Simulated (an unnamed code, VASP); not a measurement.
# Si3N4 (Nierite): VASP beside the unnamed code, part 2 of 2

Aim: how closely do two programs agree when they are given the same cell, functional and k mesh?

VASP 6.6.1 and the unnamed code.

So far: The structure; VASP: single point, LDA.

## (3) the unnamed code: single point, LDA

Level of this step: the unnamed code beside VASP: Kohn-Sham DFT, plane waves, LDA (unnamed code).

The unnamed code runs on its default PAW (the set named soft_2) files.

The same cell, functional (in two slightly different forms), mesh and smearing now go to the unnamed code, which takes its cutoff from its data sets.

The input, input.yaml:

```yaml
crystal:
  lattice:
    - [7.765, 0.0, 0.0]
    - [-3.8825, 6.7246872604, 0.0]
    - [0.0, 0.0, 5.6275]
  atoms:
    - { symbol: Si, position: [0.8342, 0.0862, 0.4832] }
    - { symbol: Si, position: [0.9138, 0.748, 0.4832] }
    - { symbol: Si, position: [0.252, 0.1658, 0.4832] }
    - { symbol: Si, position: [0.0862, 0.8342, 0.9832] }
    - { symbol: Si, position: [0.748, 0.9138, 0.9832] }
    - { symbol: Si, position: [0.1658, 0.252, 0.9832] }
    - { symbol: Si, position: [0.4894, 0.5709, 0.6904] }
    - { symbol: Si, position: [0.4291, 0.9185, 0.6904] }
    - { symbol: Si, position: [0.0815, 0.5106, 0.6904] }
    - { symbol: Si, position: [0.5709, 0.4894, 0.1904] }
    - { symbol: Si, position: [0.9185, 0.4291, 0.1904] }
    - { symbol: Si, position: [0.5106, 0.0815, 0.1904] }
    - { symbol: "N", position: [0.6908, 0.0454, 0.73] }
    - { symbol: "N", position: [0.9546, 0.6454, 0.73] }
    - { symbol: "N", position: [0.3546, 0.3092, 0.73] }
    - { symbol: "N", position: [0.0454, 0.6908, 0.23] }
    - { symbol: "N", position: [0.6454, 0.9546, 0.23] }
    - { symbol: "N", position: [0.3092, 0.3546, 0.23] }
    - { symbol: "N", position: [0.6512, 0.6129, 0.478] }
    - { symbol: "N", position: [0.3871, 0.0383, 0.478] }
    - { symbol: "N", position: [0.9617, 0.3488, 0.478] }
    - { symbol: "N", position: [0.6129, 0.6512, 0.978] }
    - { symbol: "N", position: [0.0383, 0.3871, 0.978] }
    - { symbol: "N", position: [0.3488, 0.9617, 0.978] }
    - { symbol: "N", position: [0.6666666667, 0.3333333333, 0.134] }
    - { symbol: "N", position: [0.3333333333, 0.6666666667, 0.634] }
    - { symbol: "N", position: [0.0, 0.0, 0.471] }
    - { symbol: "N", position: [0.0, 0.0, 0.971] }
hamiltonian:
  xc: lda
  pseudopotentials: { kind: paw }
kpoints:
  mp_grid: { grid: [3, 3, 4] }
scf:
  occupations: { method: gaussian, width: 0.01 }
  n_extra_bands: 11
output:
  forces: true
  stress: true
  eigenvalues: true
```

Launch:

```sh
$ dft run input.yaml --threads 8 --pin off --max-ram 18432MiB --backend cpu --events-out ev --progress --plain --runs-dir out
```

Numbers of over 12 decimals in the logs are rounded to 6 here.

Log:

```text
scf.n_extra_bands = 11 over 64 filled bands (N_el = 128.0): the run solves 75 bands
Engine: dft, aarch64-unknown-linux-gnu
Pseudopotentials: kind: paw
Pseudopotential: Si, paw, valence charge 4, recommended cutoff 420 eV (normal), Si.paw
Pseudopotential: N, paw, valence charge 5, recommended cutoff 420 eV (normal), N.paw
Functional definition: SPW92
  exchange = slater_x
  correlation = pw_c
Crystal: 28 atoms, lattice volume = 293.852 Å³
Basis set: ecut = 420 eV, 5689 PW (Γ)
Bands: 75, of which v1, the nominal top of the filled ones, is band 64 counted from 1 (63 counted from 0)
Symmetry: 6 space group operations
Space group: P31c (ITA 159), of the structure as read, at distance tolerance 6.6e-5 Å
k-points: 10 of 36 (time reversal used)
Non-local potential: Si, projectors of the file, l = 0: 2, l = 1: 2, l = 2: 2
Non-local potential: N, projectors of the file, l = 0: 2, l = 1: 2, l = 2: 1
PAW form: soft (Blöchl's): semilocal exchange-correlation on the pseudo side does not see the compensation charge
PAW frozen core: Si, regenerated for the run's functional, and the local potential with it (the file was generated under x = pbe(κ = 0.804, μ = 0.219515), c = pbe(β = 0.066725))
PAW frozen core: N, regenerated for the run's functional, and the local potential with it (the file was generated under x = pbe(κ = 0.804, μ = 0.219515), c = pbe(β = 0.066725))
PAW one-centre angular grid: Si, 110 points (default); XC on 64 Gauss nodes
PAW one-centre angular grid: N, 110 points (default); XC on 64 Gauss nodes
Initial density: superposition of atomic densities (neutral atoms: chi_scale 0, normalization atom), corrected by the library's trained network
Initial wavefunctions: pseudopotential atomic-orbital guess
Functional: x = slater, c = lda
SCF iter   1: F=—  HF=-13315.539203 eV  |F-HF|=—  |Δ(HF+E_count)|=         —  Δρ=1.04e-2  dr2=3.36e-1  ethr=1.77e-3  ⟨swp⟩=9.0  Hψ=4126  notcnv=0  defer=1
preconditioner: auto → Resta (q_TF=auto, 2.375 Å⁻¹)  ε∞=5.1  [insulator: Δε(μ)=3.896 eV  Ē_g=12.131 eV  σ=0.010 eV  W_gap=1.00  n_scr=58 (ndim 8)  ℏωp=24.5 eV  f_vac=0.022  D(μ)=0.00/eV (n_scr^D=0)  ε∞_Penn≈5.1]
SCF iter   2: F=—  HF=-13315.443019 eV  |F-HF|=—  |Δ(HF+E_count)|=   9.62e-2  Δρ=3.63e-3  dr2=2.10e-2  ethr=2.62e-4  ⟨swp⟩=2.2  Hψ=1421  notcnv=0  defer=48
SCF iter   3: F=—  HF=-13315.437871 eV  |F-HF|=—  |Δ(HF+E_count)|=   5.15e-3  Δρ=1.58e-3  dr2=4.08e-3  ethr=1.64e-5  ⟨swp⟩=3.2  Hψ=1393  notcnv=0  defer=48
SCF iter   4: F=—  HF=-13315.436902 eV  |F-HF|=—  |Δ(HF+E_count)|=   9.69e-4  Δρ=3.48e-4  dr2=3.88e-4  ethr=3.19e-6  ⟨swp⟩=2.6  Hψ=1341  notcnv=0  defer=48
SCF iter   5: F=—  HF=-13315.436833 eV  |F-HF|=—  |Δ(HF+E_count)|=   6.89e-5  Δρ=1.03e-4  dr2=4.44e-5  ethr=3.03e-7  ⟨swp⟩=2.0  Hψ=1225  notcnv=0  defer=48
SCF iter   6: F=—  HF=-13315.436716 eV  |F-HF|=—  |Δ(HF+E_count)|=   1.17e-4  Δρ=2.07e-5  dr2=2.68e-6  ethr=3.47e-8  ⟨swp⟩=2.9  Hψ=1433  notcnv=0  defer=48
SCF iter   7: F=—  HF=-13315.436717 eV  |F-HF|=—  |Δ(HF+E_count)|=   7.93e-7  Δρ=9.50e-6  dr2=2.95e-7  ethr=2.10e-9  ⟨swp⟩=2.3  Hψ=1143  notcnv=0  defer=48
SCF iter   8: F=-13315.436717 eV  HF=-13315.436717 eV  |F-HF|=4.59e-8  |Δ(HF+E_count)|=   6.08e-9  Δρ=4.82e-6  dr2=6.93e-8  ethr=7.81e-11  ⟨swp⟩=13.7  Hψ=3889  notcnv=0
SCF 1 converged in 8 iterations: F = -13315.436717 eV  dr2 = 6.93e-8
  greatest PAW one-centre occupation: 0.791 electrons in one spin orbital (limit 2), on the N atom at site 13 (counted from 0), in its partial waves of l = 0
SCF converged after 8 iterations
Free energy (F): -13315.436717 eV
Harris-Foulkes:  -13315.436717 eV  (|F-HF|=4.59e-8)
Internal energy: -13315.436717 eV  (E = F + TS)
E sigma→0 (E₀):  -13315.436717 eV
Fermi energy:    9.527254 eV
--- Per-component energies (eV) ---
  E_band       = 92.942324
  E_kinetic    = 2672.593993
  E_local      = -4061.010562  (includes V_loc(G=0)·N_el)
  E_nonlocal   = 1054.556695
  E_hartree    = 1301.755721
  E_xc         = -1630.581566
  E_vxc        = -1810.690581  (∫ρ·V_xc dr)
  E_paw        = -7731.877085  (= ΣΔE_a)
  E_vpaw       = -366.021494  (= ΣTr[D̂ρ^β])
  E_aug_tail   = 0.001595  (compensation charges beyond the density's cutoff)
  E_ewald      = -4923.168183
  E_core_change = 2.292673  (= ΣΔE_core)
  E_smearing   = -0.000000  (= −TS)
  E_closure    = -0.000000  (closes the sum)
  Σ components = -13315.436717   (vs F -13315.436717, Δ=0.00e0)
--- Forces (eV/Å), atoms counted from 1 ---
  atom   1  Si    -1.73842774     0.11542284    -0.93575533
  atom   2  Si     0.76925476    -1.56323401    -0.93575533
  atom   3  Si     0.96917298     1.44781117    -0.93575533
  atom   4  Si     0.96917298    -1.44781117    -0.93575533
  atom   5  Si    -1.73842774    -0.11542284    -0.93575533
  atom   6  Si     0.76925476     1.56323401    -0.93575533
  atom   7  Si    -0.00178139    -1.35287480     2.08250657
  atom   8  Si     1.17251464     0.67489467     2.08250657
  atom   9  Si    -1.17073325     0.67798013     2.08250657
  atom  10  Si    -1.17073325    -0.67798013     2.08250657
  atom  11  Si    -0.00178139     1.35287480     2.08250657
  atom  12  Si     1.17251464    -0.67489467     2.08250657
  atom  13  N      1.24944562    -3.77533735     1.94391989
  atom  14  N      2.64481525     2.96972032     1.94391989
  atom  15  N     -3.89426087     0.80561703     1.94391989
  atom  16  N     -3.89426087    -0.80561703     1.94391989
  atom  17  N      1.24944562     3.77533735     1.94391989
  atom  18  N      2.64481525    -2.96972032     1.94391989
  atom  19  N      2.30909207     0.71852019    -3.57722896
  atom  20  N     -1.77680278     1.64047230    -3.57722896
  atom  21  N     -0.53228930    -2.35899249    -3.57722896
  atom  22  N     -0.53228930     2.35899249    -3.57722896
  atom  23  N      2.30909207    -0.71852019    -3.57722896
  atom  24  N     -1.77680278    -1.64047230    -3.57722896
  atom  25  N      0.00000000    -0.00000000     1.08543556
  atom  26  N      0.00000000    -0.00000000     1.08543556
  atom  27  N      0.00000000    -0.00000000     0.37434269
  atom  28  N      0.00000000    -0.00000000     0.37434269
  max |Σ_I F_I| component: 2.09e-4 eV/Å
--- Stress (GPa, compression-positive) ---
       -7.807486       0.000000       0.000000
        0.000000      -7.807486       0.000000
        0.000000       0.000000      -4.895603
  P = ⅓ Tr σ = -6.8369 GPa (-68.369 kbar)
--- Band table (eV; the first three rows and the last of 10) ---
  k-point 0: bands = [... 60 lower, 7.0946, 7.0946, 7.4191, 7.5162, 11.5383, 11.5383, 11.9717, 12.3618, ... 7 higher]
  k-point 1: bands = [... 60 lower, 7.0672, 7.0672, 7.4469, 7.4581, 11.8794, 11.8794, 12.4987, 12.6533, ... 7 higher]
  k-point 2: bands = [... 60 lower, 6.9719, 6.9719, 7.3582, 7.3582, 12.6414, 12.6414, 12.6414, 12.6414, ... 7 higher]
  k-point 9: bands = [... 60 lower, 6.9689, 6.9885, 7.1237, 7.1237, 11.9027, 11.9027, 12.5667, 12.7328, ... 7 higher]
```

The job ended after 6.2 s (8 threads of Arm Neoverse N1, shared host; peak memory 1 GiB; 46 s of CPU time).

Reading the cycles: dr2 is the Hartree energy of the density residual (eV), the measure of convergence; HF is the Harris–Foulkes estimate of the energy, which meets the free energy F at convergence.

The run ends at a pressure of -6.84 GPa, with forces up to 4.4 eV/Å.

## (4) Differences

Known differences besides the potentials themselves: the two LDA forms differ slightly; the cutoff is 420 eV in the unnamed code and 520 eV in VASP (PREC = Accurate, projectors in real space); the unnamed code makes its cores anew for this functional, VASP keeps those of its PBE data sets; VASP's log shows a relativistic correction to its local exchange, the unnamed code's none. Total energies have different zeros and are not compared.

Both answers:

```
                                        quantity  unnamed  VASP  difference
                                  pressure (GPa)   -6.84  -5.21       -1.63
pressure without the unnamed code's Pulay correction (GPa)   -7.48  -5.21       -2.26
                          gap on the k mesh (eV)   4.022  4.012      +0.010
```

Forces on 7 of the 28 atoms, those with the largest forces and the largest differences (eV/Å; atoms numbered as in POSCAR):

```
atom        unnamed x, y, z           VASP x, y, z
 N13   1.249, -3.775, 1.944   1.239, -3.752, 2.021
 N14    2.645, 2.970, 1.944    2.629, 2.949, 2.021
 N15   -3.894, 0.806, 1.944   -3.869, 0.803, 2.021
 N16  -3.894, -0.806, 1.944  -3.869, -0.803, 2.021
 N17    1.249, 3.775, 1.944    1.239, 3.752, 2.021
 N18   2.645, -2.970, 1.944   2.629, -2.949, 2.021
 N19   2.309, 0.719, -3.577   2.339, 0.729, -3.635
```

The forces differ by 34 meV/Å r.m.s., which is 1.8 % of the r.m.s. force of 1.88 eV/Å (both taken over all components). A gap on the mesh is an upper bound, since the band edges may lie between its points. The unnamed code's pressure holds a Pulay correction of 0.64 GPa; VASP's holds none.

## (5) What the set-up changes

Further runs change the set-up of one program: the unnamed code's method, potentials or start, or VASP's data sets, cutoff or form of LDA. The table gives the unnamed code less VASP for each quantity, since a change that brings one quantity closer may part another.

```
                                        run  r.m.s. force difference (meV/Å)  pressure (GPa)  gap on the k mesh (eV)  pressure without the unnamed code's Pulay correction (GPa)
                                   as above                               34            -1.6                  0.0098                                              -2.3
                       cores kept as stored                               24            -1.1                   0.013                                              -1.7
   unnamed's larger PAW set (cutoff 900 eV)                               34            -1.6                  0.0089                                              -1.8
norm-conserving potentials (cutoff 1143 eV)                               59            -2.6                  0.0072
```

Wall times of the further runs, in the table's order: the unnamed code 8.8 s, the unnamed code 34 s and the unnamed code 43 s, on 8 threads of Arm Neoverse N1, shared host.

## (6) Outcome

| Item | Value |
| --- | --- |
| difference in pressure (single point, LDA) | -1.6 GPa |
| r.m.s. force difference (single point, LDA) | 1.8 % of the r.m.s. force |

**Reading.** The difference in pressure is -1.6 GPa (single point, LDA), beyond the 1 GPa picked in this series as the mark of a large difference. Single point, LDA, cores kept as stored: r.m.s. force difference goes from 34 to 24 meV/Å; the difference in pressure goes from -1.6 to -1.1 GPa; the difference in gap on the k mesh goes from 0.0098 to 0.013 eV; the difference in pressure without the unnamed code's Pulay correction goes from -2.3 to -1.7 GPa. Single point, LDA, norm-conserving potentials (cutoff 1143 eV): r.m.s. force difference goes from 34 to 59 meV/Å; the difference in pressure goes from -1.6 to -2.6 GPa; the difference in gap on the k mesh goes from 0.0098 to 0.0072 eV. Such differences can come from data sets, numerical settings and the points named under the comparisons, not from the functional's error against experiment.

[Lines on the potential files, build, host, timing and source positions are cut from VASP's logs without a mark.]

[Logs are printed without paths, hosts, clocks, repeated set-up lines and the standing remarks that a program may print on its own settings, such as how far it seeks lower states.]

[Hosts, paths, dates, database ids (printed as entryN), source tags and the programs' standing remarks are cut or masked in the printed files.]
